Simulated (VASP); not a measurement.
# CaMn2As2 (P-3m1) in VASP: single point with PBEsol

Aim: the single point of CaMn2As2 with PBEsol.

Everything below comes from runs of VASP 6.6.1. Logs are shortened: lines on timing, memory, paths and dates and some standing lists are left out, and cuts for length are marked.

## (1) The cell of the first run

The structure is trigonal, space group P-3m1 (No. 164). Conventional cell: a = 4.000 Å, b = 4.000 Å, c = 6.996 Å, α = 90.00°, β = 90.00°, γ = 120.00°. Ca (site symmetry -3m) has 6 As at 2.99 Å and 6 Mn at 3.54 Å and 6 Ca at 4.00 Å within 4.1 Å. Mn (site symmetry 3m) has 4 As at 2.41 to 2.44 Å and 3 Mn at 2.82 Å within 3.2 Å. As (site symmetry 3m) has 4 Mn at 2.41 to 2.44 Å and 3 Ca at 2.99 Å within 3.2 Å.

## (2) Single point, PBEsol, collinear spin, antiferromagnetic start

File INCAR:

```
PREC = Accurate ; ENCUT = 500
EDIFF = 1E-6 ; ISMEAR = 0
SIGMA = 0.1 ; LREAL = F
LASPH = T ; NELM = 200
ALGO = Normal ; ISIF = 2
LWAVE = F ; LCHARG = F
ISPIN = 2 ; MAGMOM = 0 3.5 -3.5 0 0
LORBIT = 11 ; LMAXMIX = 4
GGA = PS ; NBANDS = 35
GGA_COMPAT = F
```

File KPOINTS:

```
Automatic mesh
0
Gamma
  6 6 4
```

File POSCAR:

```
CaMn2As2
1.0
    4.0003377130      0.0000000000      0.0000000000
   -2.0001688560      3.4643940830      0.0000000000
    0.0000000000      0.0000000000      6.9955350000
Ca Mn As
1 2 2
Direct
    0.0000000000      0.0000000000      0.0000000000
    0.3333333300      0.6666666700      0.6158690000
    0.6666666700      0.3333333300      0.3841310000
    0.6666666700      0.3333333300      0.7290990000
    0.3333333300      0.6666666700      0.2709010000
```

Potentials or basis: VASP PAW PBE potentials, release 64 (Ca_sv, Mn_pv, As).

Command:

```bash
cat potpaw_PBE.64/Ca_sv/POTCAR potpaw_PBE.64/Mn_pv/POTCAR potpaw_PBE.64/As/POTCAR > POTCAR
mpirun -np 1 vasp_std > vasp.out
```

OUTCAR:

```text
PREC = Accurate
   ENCUT = 500
   EDIFF = 1E-6
   ISMEAR = 0
   LREAL = F
   LASPH = T
   NELM = 200
   ISIF = 2
   ISPIN = 2
   LORBIT = 11
   GGA = PS

 ion  position               nearest neighbor table
   1  0.000  0.000  0.000-   4 2.99   5 2.99   5 2.99   4 2.99   4 2.99   5 2.99
   2  0.333  0.667  0.616-   5 2.41   4 2.44   4 2.44   4 2.44   3 2.82   3 2.82   3 2.82
   3  0.667  0.333  0.384-   4 2.41   5 2.44   5 2.44   5 2.44   2 2.82   2 2.82   2 2.82
   4  0.667  0.333  0.729-   3 2.41   2 2.44   2 2.44   2 2.44   1 2.99   1 2.99   1 2.99
   5  0.333  0.667  0.271-   2 2.41   3 2.44   3 2.44   3 2.44   1 2.99   1 2.99   1 2.99

  LATTYP: Found a hexagonal cell.
 ALAT       =     4.0003377130
 C/A-ratio  =     1.7487361073

  Lattice vectors:

 A1 = (   4.0003377130,   0.0000000000,   0.0000000000)
 A2 = (  -2.0001688560,   3.4643940830,   0.0000000000)
 A3 = (   0.0000000000,   0.0000000000,   6.9955350000)

Analysis of symmetry for initial positions (statically):
=====================================================================
 Subroutine PRICEL returns:
 Original cell was already a primitive cell.

 Routine SETGRP: Setting up the symmetry group for a
 hexagonal supercell.

 Subroutine GETGRP returns: Found 12 space group operations
 (whereof 12 operations were pure point group operations)
 out of a pool of 24 trial point group operations.

The static configuration has the point symmetry D_3d.

Analysis of symmetry for dynamics (positions and initial velocities):
=====================================================================
 Subroutine PRICEL returns:
 Original cell was already a primitive cell.

 Routine SETGRP: Setting up the symmetry group for a
 hexagonal supercell.

 Subroutine GETGRP returns: Found 12 space group operations
 (whereof 12 operations were pure point group operations)
 out of a pool of 24 trial point group operations.

The dynamic configuration has the point symmetry D_3d.

Analysis of structural, dynamic, and magnetic symmetry:
=====================================================================
 Subroutine PRICEL returns:
 Original cell was already a primitive cell.

 Routine SETGRP: Setting up the symmetry group for a
 hexagonal supercell.

 Subroutine GETGRP returns: Found 12 space group operations
 (whereof 12 operations were pure point group operations)
 out of a pool of 24 trial point group operations.

The overall configuration has the point symmetry D_3d.

 Subroutine INISYM returns: Found 12 space group operations
 (whereof 12 operations are pure point group operations),
 and found     1 'primitive' translations

----------------------------------------------------------------------------------------

                                     Primitive cell

  volume of cell :      96.9493

  direct lattice vectors                    reciprocal lattice vectors
     4.000337713  0.000000000  0.000000000     0.249978895  0.144325382  0.000000000
    -2.000168856  3.464394083  0.000000000     0.000000000  0.288650764  0.000000000
     0.000000000  0.000000000  6.995535000     0.000000000  0.000000000  0.142948323

  length of vectors
     4.000337713  4.000337713  6.995535000     0.288650764  0.288650764  0.142948323

  position of ions in fractional coordinates (direct lattice)
     0.000000000  0.000000000  0.000000000
     0.333333330  0.666666670  0.615869000
     0.666666670  0.333333330  0.384131000
     0.666666670  0.333333330  0.729099000
     0.333333330  0.666666670  0.270901000

  ion indices of the primitive-cell ions
   primitive index   ion index
                 1           1
                 2           2
                 3           3
                 4           4
                 5           5

----------------------------------------------------------------------------------------

 KPOINTS: Automatic mesh

Automatic generation of k-mesh.
 Grid dimensions read from file:
 generate k-points for:    6    6    4

 Generating k-lattice:

  Cartesian coordinates                     Fractional coordinates (reciprocal lattice)
     0.041663149  0.024054230  0.000000000     0.166666667  0.000000000  0.000000000
     0.000000000  0.048108461  0.000000000     0.000000000  0.166666667  0.000000000
     0.000000000  0.000000000  0.035737081     0.000000000  0.000000000  0.250000000

  Length of vectors
     0.048108461  0.048108461  0.035737081

  Shift w.r.t. Gamma in fractional coordinates (k-lattice)
     0.000000000  0.000000000  0.000000000

 Subroutine IBZKPT returns following result:
 ===========================================

 Found     24 irreducible k-points:

 Following reciprocal coordinates:
            Coordinates               Weight
  0.000000  0.000000  0.000000      1.000000
  0.166667  0.000000  0.000000      6.000000
  0.333333  0.000000  0.000000      6.000000
  0.500000 -0.000000  0.000000      3.000000
  0.166667  0.166667  0.000000      6.000000
  0.333333  0.166667  0.000000     12.000000
[... 16 lines left out ...]
  0.333333  0.166667  0.500000     12.000000
  0.333333  0.333333  0.500000      2.000000
   k-points           NKPTS =     24   k-points in BZ     NKDIM =     24   number of bands    NBANDS=     35
   number of dos      NEDOS =    301   number of ions     NIONS =      5
   total plane-waves  NPLWV =  48600
   dimension x,y,z NGX =    30 NGY =   30 NGZ =   54
   dimension x,y,z NGXF=    60 NGYF=   60 NGZF=  108
   ions per type =               1   2   2
   NGX,Y,Z   is equivalent  to a cutoff of  12.47, 12.47, 12.83 a.u.
   NGXF,Y,Z  is equivalent  to a cutoff of  24.93, 24.93, 25.67 a.u.
 SYSTEM =  unknown system
   PREC   = accura    normal or accurate (medium, high low for compatibility)
   ISTART =      0    job   : 0-new  1-cont  2-samecut
   ICHARG =      2    charge: 1-file 2-atom 10-const
   ISPIN  =      2    spin polarized calculation?
   LNONCOLLINEAR =      F non collinear calculations
   LSORBIT =      F    spin-orbit coupling
   LASPH  =      T    aspherical Exc in radial PAW
   ENCUT  =  500.0 eV  36.75 Ry    6.06 a.u.   7.29  7.29 12.75*2*pi/ulx,y,z
   NELM   =    200;   NELMIN=  2; NELMDL= -5     # of ELM steps
   EDIFF  = 0.1E-05   stopping-criterion for ELM
   LREAL  =      F    real-space projection
   EDIFFG = 0.1E-04   stopping-criterion for IOM
   NSW    =      0    number of steps for IOM
   IBRION =     -1    ionic relax: 0-MD 1-quasi-New 2-CG
   NFREE  =      0    steps in history (QN), initial steepest desc. (CG)
   ISIF   =      2    stress and relaxation
   ISYM   =      2    0-nonsym 1-usesym 2-fastsym
   POTIM  = 0.5000    time-step for ionic-motion
   TEBEG  =    0.0;   TEEND  =   0.0 temperature during run
   PSTRESS=    0.0 pullay stress
   NELECT =      46.0000    total number of electrons
   NUPDOWN=      -1.0000    fix difference up-down
   EMIN   =  10.00;   EMAX   =-10.00  energy-range for DOS
   EFERMI =   0.00;   METHOD = LEGACY
   ISMEAR =     0;   SIGMA  =   0.10  broadening in eV -4-tet -1-fermi 0-gaus
   EFERMI_NEDOS =   21; number of points for ismear=-14 and -15
   IALGO  =     38    algorithm
   IMIX   =      4    mixing-type and parameters
     AMIX     =   0.40;   BMIX     =  1.00
     AMIX_MAG =   1.60;   BMIX_MAG =  1.00
  volume/ion in A,a.u.               =      19.39       130.85
  Fermi-wavevector in a.u.,A,eV,Ry     =   1.276867  2.412930 22.182809  1.630390
  Thomas-Fermi vector in A             =   2.409499
   LORBIT       =     11    0 simple, 1 ext, 2 COOP (PROOUT), +10 PAW based schemes
   GGA     = PS    functional components
   LHFCALC =     F    Hartree Fock is set to
   AEXX    =    0.0000 exact exchange contribution
   IVDW    =     0    specifies the selected vdW correction
   LEPSILON=     F    determine dielectric tensor
   LRPA    =     F    only Hartree local field effects (RPA)
 spin polarized calculation
 Gauss-broadening in eV      SIGMA  =   0.10
  energy-cutoff  :      500.00
  volume of cell :       96.95
 maximum number of plane-waves:      2486
 NGX is ok and might be reduce to    30
   NGX = 15   NGY = 15   NGZ = 25

 number of electron      45.9999987 magnetization      -0.0000000

 number of electron      45.9999987 magnetization       0.0000000

 Free energy of the ion-electron system (eV)
  ---------------------------------------------------
  ext. energy  EPLUGINS =         0.00000000
  ---------------------------------------------------
  free energy    TOTEN  =       -34.30666316 eV

  energy without entropy =      -34.29257147  energy(sigma->0) =      -34.29961731

 E-fermi :   5.5384     XC(G=0): -10.5393

 val. band max:        5.5015072241   @ k =   0.1667   0.0000   0.0000
 cond. band min:       5.5846836361   @ k =   0.3333   0.1667   0.0000
 fundamental gap:      0.0831764120
 Fermi energy:         5.5384340881

 spin component 1

 k-point     1 :       0.0000    0.0000    0.0000
  band No.  band energies     occupation
      1     -44.1881      1.00000
      2     -44.1881      1.00000
      3     -43.9257      1.00000
      4     -40.7250      1.00000
      5     -40.7014      1.00000
      6     -40.7014      1.00000
[... 901 lines left out ...]
     34      11.4330      0.00000
     35      11.5357      0.00000
 Fermi energy:         5.5384340881

 spin component 2

 k-point     1 :       0.0000    0.0000    0.0000
  band No.  band energies     occupation
      1     -44.1881      1.00000
      2     -44.1881      1.00000
      3     -43.9257      1.00000
      4     -40.7250      1.00000
      5     -40.7014      1.00000
      6     -40.7014      1.00000
[... 901 lines left out ...]
     34      11.4336      0.00000
     35      11.5457      0.00000

------------------------ aborting loop because EDIFF is reached ----------------------------------------

  FORCE on cell =-STRESS in cart. coord.  units (eV):
  Direction    XX          YY          ZZ          XY          YZ          ZX
  --------------------------------------------------------------------------------------
  -------------------------------------------------------------------------------------
  Total        1.2622250      1.2622250     -1.4833120      0.0000000      0.0000000      0.0000000
  in kB       20.8594327     20.8594327    -24.5130992      0.0000000      0.0000000      0.0000000
  external PRESSURE =       5.7352554 kB  Pullay stress =       0.0000000 kB

 VOLUME and BASIS-vectors are now :
 -----------------------------------------------------------------------------
  energy-cutoff  :      500.00
  volume of cell :       96.95
      direct lattice vectors                 reciprocal lattice vectors
     4.000337713  0.000000000  0.000000000     0.249978895  0.144325382  0.000000000
    -2.000168856  3.464394083  0.000000000     0.000000000  0.288650764  0.000000000
     0.000000000  0.000000000  6.995535000     0.000000000  0.000000000  0.142948323

 POSITION                                       TOTAL-FORCE (eV/Angst)
 -----------------------------------------------------------------------------------
      0.00000      0.00000      0.00000        -0.000000      0.000000      0.000000
     -0.00000      2.30960      4.30833         0.000000      0.000000     -0.378306
      2.00017      1.15480      2.68720         0.000000      0.000000      0.378306
      2.00017      1.15480      5.10044         0.000000      0.000000      0.087384
     -0.00000      2.30960      1.89510        -0.000000     -0.000000     -0.087384
 -----------------------------------------------------------------------------------
    total drift:                               -0.000000      0.000000      0.000000

  FREE ENERGIE OF THE ION-ELECTRON SYSTEM (eV)
  ---------------------------------------------------
  free  energy   TOTEN  =       -34.3066631623 eV

  energy  without entropy=      -34.2925714668  energy(sigma->0) =      -34.29961731

 total charge

# of ion       s       p       d       tot
------------------------------------------
    1        2.035   5.849   0.282   8.165
    2        0.303   6.280   5.064  11.646
    3        0.303   6.280   5.064  11.646
    4        1.202   1.658   0.046   2.906
    5        1.202   1.658   0.046   2.906
--------------------------------------------------
tot          5.044  21.725  10.501  37.270

 magnetization (x)

# of ion       s       p       d       tot
------------------------------------------
    1        0.000   0.000   0.000   0.000
    2        0.039   0.054   3.183   3.275
    3       -0.039  -0.054  -3.183  -3.275
    4       -0.001  -0.025   0.011  -0.015
    5        0.001   0.025  -0.011   0.015
--------------------------------------------------
tot          0.000   0.000   0.000   0.000
```

It took 6.3 min on 1 thread of Intel Xeon 8259CL, shared host; peak memory 0.32 GiB.

What came out:

```yaml
Free_energy: -34.3067 eV
Pressure: 0.6 GPa
Largest_force: 0.378 eV/Å
Band_gap_on_the_k_mesh: zero (filled and empty bands overlap)
Net_moment: 0.00 μB per cell
Site_moments: Ca +0.00; Mn +3.27, -3.27; As -0.01, +0.01 μB
Valence_electrons_inside_the_program's_atomic_spheres: Ca 8.16; Mn 11.65; As 2.91
```

Forces in eV/Å, atoms in the order of the input:
```
Ca   0.000  0.000  0.000
Mn   0.000  0.000 -0.378
Mn   0.000  0.000  0.378
As   0.000  0.000  0.087
As   0.000  0.000 -0.087
```

Levels at points of the mesh, in eV from the Fermi level:
Spin up:
```csv
k point,band 20,band 21,band 22,band 23,band 24,band 25,band 26,band 27
"(0.00, 0.00, 0.00)",-1.86,-0.52,0.30,0.30,1.15,1.15,1.74,2.28
"(0.50, 0.00, 0.00)",-2.14,-2.02,-1.29,-1.12,-0.10,0.74,0.91,0.95
"(0.00, 0.00, 0.50)",-1.74,-1.07,0.14,0.14,1.12,1.18,1.18,2.45
"(0.50, 0.00, 0.50)",-2.14,-2.04,-1.21,-1.06,0.39,0.57,0.87,1.23
```
Spin down:
| k point | band 21 | band 22 | band 23 | band 24 | band 25 | band 26 |
| --- | --- | --- | --- | --- | --- | --- |
| (0.00, 0.00, 0.00) | -0.52 | 0.30 | 0.30 | 1.15 | 1.15 | 1.74 |
| (0.50, 0.00, 0.00) | -2.02 | -1.29 | -1.12 | -0.10 | 0.74 | 0.91 |
| (0.00, 0.00, 0.50) | -1.07 | 0.14 | 0.14 | 1.12 | 1.18 | 1.18 |
| (0.50, 0.00, 0.50) | -2.04 | -1.21 | -1.06 | 0.39 | 0.57 | 0.87 |

Caveat: the antiferromagnetic order is the one typed at the start, and another may lie lower; the PAW data sets were made with another functional, which shifts forces and pressure a little.

The gap in the log of VASP goes by the Fermi energy; the results here count the filled bands.